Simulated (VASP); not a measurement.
# LuP (Fm-3m) in VASP: notebook, part 3 of 3

VASP 6.6.1. The steps go on from the part before.

**4. Relaxation of cell and atoms, PBEsol, target pressure 15 GPa, at which the enthalpy is minimised**

Contents of INCAR:

```
SYSTEM = LuP
PREC = Accurate
ENCUT = 600
EDIFF = 1E-7
ISMEAR = -1
SIGMA = 0.05
LREAL = .FALSE.
LASPH = .TRUE.
NELM = 60
ALGO = Normal
ISIF = 3
LWAVE = .FALSE.
LCHARG = .FALSE.
GGA = PS
IBRION = 2
NSW = 100
EDIFFG = -0.002
PSTRESS = 150.0
```

Contents of KPOINTS:

```
Automatic mesh
0
G
  16 16 16
  0 0 0
```

Contents of POSCAR:

```
LuP
1.0
    0.0000000000      2.7236806390      2.7236806390
    2.7236806390      0.0000000000      2.7236806390
    2.7236806390      2.7236806390      0.0000000000
Lu P
1 1
Direct
    0.0000000000      0.0000000000      0.0000000000
    0.5000000000      0.5000000000      0.5000000000
```

Potentials or basis: VASP PAW PBE potentials, release 64 (Lu, P).

Command:

```console
$ cat potpaw_PBE.64/Lu/POTCAR potpaw_PBE.64/P/POTCAR > POTCAR
$ mpirun -np 1 vasp_std > vasp.out
```

OUTCAR:

```text
SYSTEM = LuP
   PREC = Accurate
   ENCUT = 600
   EDIFF = 1E-7
   ISMEAR = -1
   LREAL = .FALSE.
   LASPH = .TRUE.
   NELM = 60
   ISIF = 3
   GGA = PS
   IBRION = 2
   NSW = 100
   EDIFFG = -0.002
   PSTRESS = 150.0

 ion  position               nearest neighbor table
   1  0.000  0.000  0.000-   2 2.72   2 2.72   2 2.72   2 2.72   2 2.72   2 2.72
   2  0.500  0.500  0.500-   1 2.72   1 2.72   1 2.72   1 2.72   1 2.72   1 2.72

  LATTYP: Found a face centered cubic cell.
 ALAT       =     5.4473612780

  Lattice vectors:

 A1 = (   0.0000000000,   2.7236806390,   2.7236806390)
 A2 = (   2.7236806390,   0.0000000000,   2.7236806390)
 A3 = (   2.7236806390,   2.7236806390,   0.0000000000)

Analysis of symmetry for initial positions (statically):
=====================================================================
 Subroutine PRICEL returns:
 Original cell was already a primitive cell.

 Routine SETGRP: Setting up the symmetry group for a
 face centered cubic supercell.

 Subroutine GETGRP returns: Found 48 space group operations
 (whereof 48 operations were pure point group operations)
 out of a pool of 48 trial point group operations.

The static configuration has the point symmetry O_h .

Analysis of symmetry for dynamics (positions and initial velocities):
=====================================================================
 Subroutine PRICEL returns:
 Original cell was already a primitive cell.

 Routine SETGRP: Setting up the symmetry group for a
 face centered cubic supercell.

 Subroutine GETGRP returns: Found 48 space group operations
 (whereof 48 operations were pure point group operations)
 out of a pool of 48 trial point group operations.

The dynamic configuration has the point symmetry O_h .

 Subroutine INISYM returns: Found 48 space group operations
 (whereof 48 operations are pure point group operations),
 and found     1 'primitive' translations

----------------------------------------------------------------------------------------

                                     Primitive cell

  volume of cell :      40.4109

  direct lattice vectors                    reciprocal lattice vectors
     0.000000000  2.723680639  2.723680639    -0.183575120  0.183575120  0.183575120
     2.723680639  0.000000000  2.723680639     0.183575120 -0.183575120  0.183575120
     2.723680639  2.723680639  0.000000000     0.183575120  0.183575120 -0.183575120

  length of vectors
     3.851866099  3.851866099  3.851866099     0.317961435  0.317961435  0.317961435

  position of ions in fractional coordinates (direct lattice)
     0.000000000  0.000000000  0.000000000
     0.500000000  0.500000000  0.500000000

  ion indices of the primitive-cell ions
   primitive index   ion index
                 1           1
                 2           2

----------------------------------------------------------------------------------------

 KPOINTS: Automatic mesh

Automatic generation of k-mesh.
 Grid dimensions read from file:
 generate k-points for:   16   16   16

 Generating k-lattice:

  Cartesian coordinates                     Fractional coordinates (reciprocal lattice)
    -0.011473445  0.011473445  0.011473445     0.062500000  0.000000000  0.000000000
     0.011473445 -0.011473445  0.011473445     0.000000000  0.062500000  0.000000000
     0.011473445  0.011473445 -0.011473445     0.000000000  0.000000000  0.062500000

  Length of vectors
     0.019872590  0.019872590  0.019872590

  Shift w.r.t. Gamma in fractional coordinates (k-lattice)
     0.000000000  0.000000000  0.000000000

 Subroutine IBZKPT returns following result:
 ===========================================

 Found    145 irreducible k-points:

 Following reciprocal coordinates:
            Coordinates               Weight
  0.000000  0.000000  0.000000      1.000000
  0.062500  0.000000  0.000000      8.000000
  0.125000  0.000000  0.000000      8.000000
  0.187500  0.000000  0.000000      8.000000
  0.250000  0.000000  0.000000      8.000000
  0.312500  0.000000  0.000000      8.000000
[... 16 lines left out ...]
 -0.125000  0.062500  0.000000     24.000000
 -0.062500  0.062500  0.000000     12.000000
 [... further k-points ...]
   k-points           NKPTS =    145   k-points in BZ     NKDIM =    145   number of bands    NBANDS=     19
   number of dos      NEDOS =    301   number of ions     NIONS =      2
   total plane-waves  NPLWV =  32768
   dimension x,y,z NGX =    32 NGY =   32 NGZ =   32
   dimension x,y,z NGXF=    64 NGYF=   64 NGZF=   64
   ions per type =               1   1
   NGX,Y,Z   is equivalent  to a cutoff of  13.81, 13.81, 13.81 a.u.
   NGXF,Y,Z  is equivalent  to a cutoff of  27.62, 27.62, 27.62 a.u.
 SYSTEM =  LuP
   PREC   = accura    normal or accurate (medium, high low for compatibility)
   ISTART =      0    job   : 0-new  1-cont  2-samecut
   ICHARG =      2    charge: 1-file 2-atom 10-const
   ISPIN  =      1    spin polarized calculation?
   LNONCOLLINEAR =      F non collinear calculations
   LSORBIT =      F    spin-orbit coupling
   LASPH  =      T    aspherical Exc in radial PAW
   ENCUT  =  600.0 eV  44.10 Ry    6.64 a.u.   7.69  7.69  7.69*2*pi/ulx,y,z
   NELM   =     60;   NELMIN=  2; NELMDL= -5     # of ELM steps
   EDIFF  = 0.1E-06   stopping-criterion for ELM
   LREAL  =      F    real-space projection
   EDIFFG = -.2E-02   stopping-criterion for IOM
   NSW    =    100    number of steps for IOM
   IBRION =      2    ionic relax: 0-MD 1-quasi-New 2-CG
   NFREE  =      1    steps in history (QN), initial steepest desc. (CG)
   ISIF   =      3    stress and relaxation
   ISYM   =      2    0-nonsym 1-usesym 2-fastsym
   POTIM  = 0.5000    time-step for ionic-motion
   TEBEG  =    0.0;   TEEND  =   0.0 temperature during run
   PSTRESS=  150.0 pullay stress
   NELECT =      30.0000    total number of electrons
   NUPDOWN=      -1.0000    fix difference up-down
   EMIN   =  10.00;   EMAX   =-10.00  energy-range for DOS
   EFERMI =   0.00;   METHOD = LEGACY
   ISMEAR =    -1;   SIGMA  =   0.05  broadening in eV -4-tet -1-fermi 0-gaus
   EFERMI_NEDOS =   21; number of points for ismear=-14 and -15
   IALGO  =     38    algorithm
   IMIX   =      4    mixing-type and parameters
     AMIX     =   0.40;   BMIX     =  1.00
     AMIX_MAG =   1.60;   BMIX_MAG =  1.00
  volume/ion in A,a.u.               =      20.21       136.35
  Fermi-wavevector in a.u.,A,eV,Ry     =   1.482344  2.801224 29.896686  2.197344
  Thomas-Fermi vector in A             =   2.596142
   LORBIT       =      0    0 simple, 1 ext, 2 COOP (PROOUT), +10 PAW based schemes
   GGA     = PS    functional components
   LHFCALC =     F    Hartree Fock is set to
   AEXX    =    0.0000 exact exchange contribution
   IVDW    =     0    specifies the selected vdW correction
   LEPSILON=     F    determine dielectric tensor
   LRPA    =     F    only Hartree local field effects (RPA)
 conjugate gradient relaxation of ions
 non-spin polarized calculation
  energy-cutoff  :      600.00
  volume of cell :       40.41
 maximum number of plane-waves:      1369
   NGX = 15   NGY = 15   NGZ = 15

--------------------------------------- Ionic step        1  -------------------------------------------

 number of electron      29.9999997 magnetization

 Free energy of the ion-electron system (eV)
  ---------------------------------------------------
  ext. energy  EPLUGINS =         0.00000000
  ---------------------------------------------------
  free energy    TOTEN  =       -13.91281032 eV

  energy without entropy =      -13.91071694  energy(sigma->0) =      -13.91176363

------------------------ aborting loop because EDIFF is reached ----------------------------------------

  FORCE on cell =-STRESS in cart. coord.  units (eV):
  Direction    XX          YY          ZZ          XY          YZ          ZX
  --------------------------------------------------------------------------------------
  -------------------------------------------------------------------------------------
  Total        0.1040511      0.1040511      0.1040511      0.0000000      0.0000000     -0.0000000
  in kB        4.1253288      4.1253288      4.1253288      0.0000000      0.0000000     -0.0000000
  external PRESSURE =    -145.8746712 kB  Pullay stress =     150.0000000 kB
[... 253 lines left out ...]
--------------------------------------- Ionic step        8  -------------------------------------------

 number of electron      29.9999998 magnetization

 Free energy of the ion-electron system (eV)
  ---------------------------------------------------
  ext. energy  EPLUGINS =         0.00000000
  ---------------------------------------------------
  free energy    TOTEN  =       -13.70917184 eV

  energy without entropy =      -13.70704455  energy(sigma->0) =      -13.70810819

 E-fermi :   5.1031     XC(G=0): -11.9284

 val. band max:        5.0634025978   @ k =   0.1250   0.0625   0.0000
 cond. band min:       5.1146400461   @ k =  -0.0625   0.0625   0.0000
 fundamental gap:      0.0512374482
 Fermi energy:         5.1030847303

 k-point     1 :       0.0000    0.0000    0.0000
  band No.  band energies     occupation
      1     -50.0060      2.00000
      2     -20.6510      2.00000
      3     -20.6510      2.00000
      4     -20.6510      2.00000
      5      -6.6797      2.00000
      6       0.9366      2.00000
[... 505 lines left out ...]
      6       0.9236      2.00000
[... 11 lines left out ...]
     18       7.2629      0.00000
     19       8.1409      0.00000

 [... further k-points ...]
[... 5 lines left out ...]
  --------------------------------------------------------------------------------------
  -------------------------------------------------------------------------------------
  Total        3.3491941      3.3491941      3.3491941      0.0000000      0.0000000     -0.0000000
  in kB      149.9576517    149.9576517    149.9576517      0.0000000      0.0000000     -0.0000000
  external PRESSURE =      -0.0423483 kB  Pullay stress =     150.0000000 kB
[... 21 lines left out ...]
  energy  without entropy=      -13.7070445468  energy(sigma->0) =      -13.70810819

  enthalpy is  TOTEN    =       -10.3590319497 eV   P V=        3.3501398877

 reached required accuracy - stopping structural energy minimisation
```

CONTCAR:

```text
LuP
   1.00000000000000
     0.0000000000000000    2.6154761038019601    2.6154761038019601
     2.6154761038019601    0.0000000000000000    2.6154761038019601
     2.6154761038019601    2.6154761038019601    0.0000000000000000
  Lu              P
     1     1
Direct
     0.0000000000000000    0.0000000000000000    0.0000000000000000
     0.5000000000000000    0.5000000000000000    0.5000000000000000

  0.00000000E+00  0.00000000E+00  0.00000000E+00
  0.00000000E+00  0.00000000E+00  0.00000000E+00
```

Run time: 30 min. Hardware: 1 thread of Intel Xeon 8259CL, shared host; peak memory 0.32 GiB.

Results:

```
Free energy                                                : -13.7092 eV
Relaxed volume                                             : 17.89 Å³/atom
Relaxed cell                                               : a = 3.699 Å, b = 3.699 Å, c = 3.699 Å, α = 60.00°, β = 60.00°, γ = 60.00°
Space group after relaxing (to 0.1 Å)                      : Fm-3m (No. 225)
Energy change on relaxing (the run minimises the enthalpy) : +101.8 meV/atom
Ionic steps                                                : 8
Pressure after relaxing                                    : 15.0 GPa
Band gap on the k mesh                                     : zero (bands 15 and 16 overlap by 1.54 eV)
```

Step by step:
```csv
step,energy change (eV),largest force (eV/Å),pressure (GPa),volume (Å³)
1,0.0000,0.0000,0.41,40.41
2,1.1269,0.0000,44.93,30.58
3,0.1872,0.0000,14.34,35.96
4,0.2003,0.0000,14.81,35.82
5,0.2086,0.0000,15.21,35.73
6,0.1984,0.0000,14.80,35.84
7,0.2030,0.0000,14.97,35.79
8,0.2036,0.0000,15.00,35.78
```

Final structure:
```
Lu P
1.0
     0.00000    2.61548    2.61548
     2.61548    0.00000    2.61548
     2.61548    2.61548    0.00000
Lu P
1 1
Direct
  0.00000 0.00000 0.00000
  0.50000 0.50000 0.50000
```

Caveat: the cell is relaxed towards a set pressure, so the run minimises the enthalpy, not the energy; the PAW data sets were made with another functional, which shifts forces and pressure a little; spin-orbit coupling is left out, which moves the levels of the heavy elements.

**5. Summary**

| cell | gap on the mesh (eV) | pressure (GPa) |
| --- | --- | --- |
| relaxed to 7 GPa | none | 7.0 |
| relaxed to 10 GPa | none | 10.0 |
| relaxed to 15 GPa | none | 15.0 |

Alike in all rows: task relaxation of cell and atoms; level PBEsol; potentials or basis VASP PAW PBE potentials, release 64 (Lu, P); no spin polarisation; k mesh 16 × 16 × 16; cutoff (eV) 600; smearing fermi-dirac 0.05 eV.

Caveats: the cell is relaxed towards a set pressure, so the run minimises the enthalpy, not the energy; the PAW data sets were made with another functional, which shifts forces and pressure a little; spin-orbit coupling is left out, which moves the levels of the heavy elements.

Total energies depend on the potentials used, so only differences within one code and one set of settings carry meaning.

The gap in the log of VASP goes by the Fermi energy; the results here count the filled bands.